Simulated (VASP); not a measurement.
CaHg, 2 atoms in the cell. It takes space group Pm-3m (No. 221, cubic). The conventional cell has a = 3.800 Å, b = 3.800 Å, c = 3.800 Å, α = 90.00°, β = 90.00°, γ = 90.00°. Ca (site symmetry m-3m) is surrounded by 8 Hg at 3.29 Å. Hg (site symmetry m-3m) is surrounded by 8 Ca at 3.29 Å. The cell comes from a database or a generator and needn't be the stable form of this composition.

| Property | Result |
| --- | --- |
| Program | VASP 6.6.1 |
| Task | single point |
| Functional | PBE |
| Potentials or basis | VASP PAW PBE potentials, release 64 (Ca_sv, Hg) |
| Cutoff | 520 eV |
| k mesh | 12 × 12 × 12 |
| Occupations | gaussian, width 0.1 eV |
| Spin | no spin polarisation |
| Dipole correction | no |
| Further INCAR settings | ALGO = Normal; EDIFF = 1e-07; NBANDS = 18 |

Potentials or basis: VASP PAW PBE potentials, release 64 (Ca_sv, Hg).

Command:

```bash
$ cat potpaw_PBE.64/Ca_sv/POTCAR potpaw_PBE.64/Hg/POTCAR > POTCAR
$ mpirun -np 1 vasp_std > vasp.out
```

Hardware: 1 thread of Intel(R) Xeon(R) Platinum 8488C (Sapphire Rapids), with other jobs on the host.

Q: How long does it take, and how much memory?

A: Run time: 42 s on 1 thread of Intel(R) Xeon(R) Platinum 8488C (Sapphire Rapids) (shared host), peak memory 0.22 GiB. Counts: scf iterations 14, k points 84.
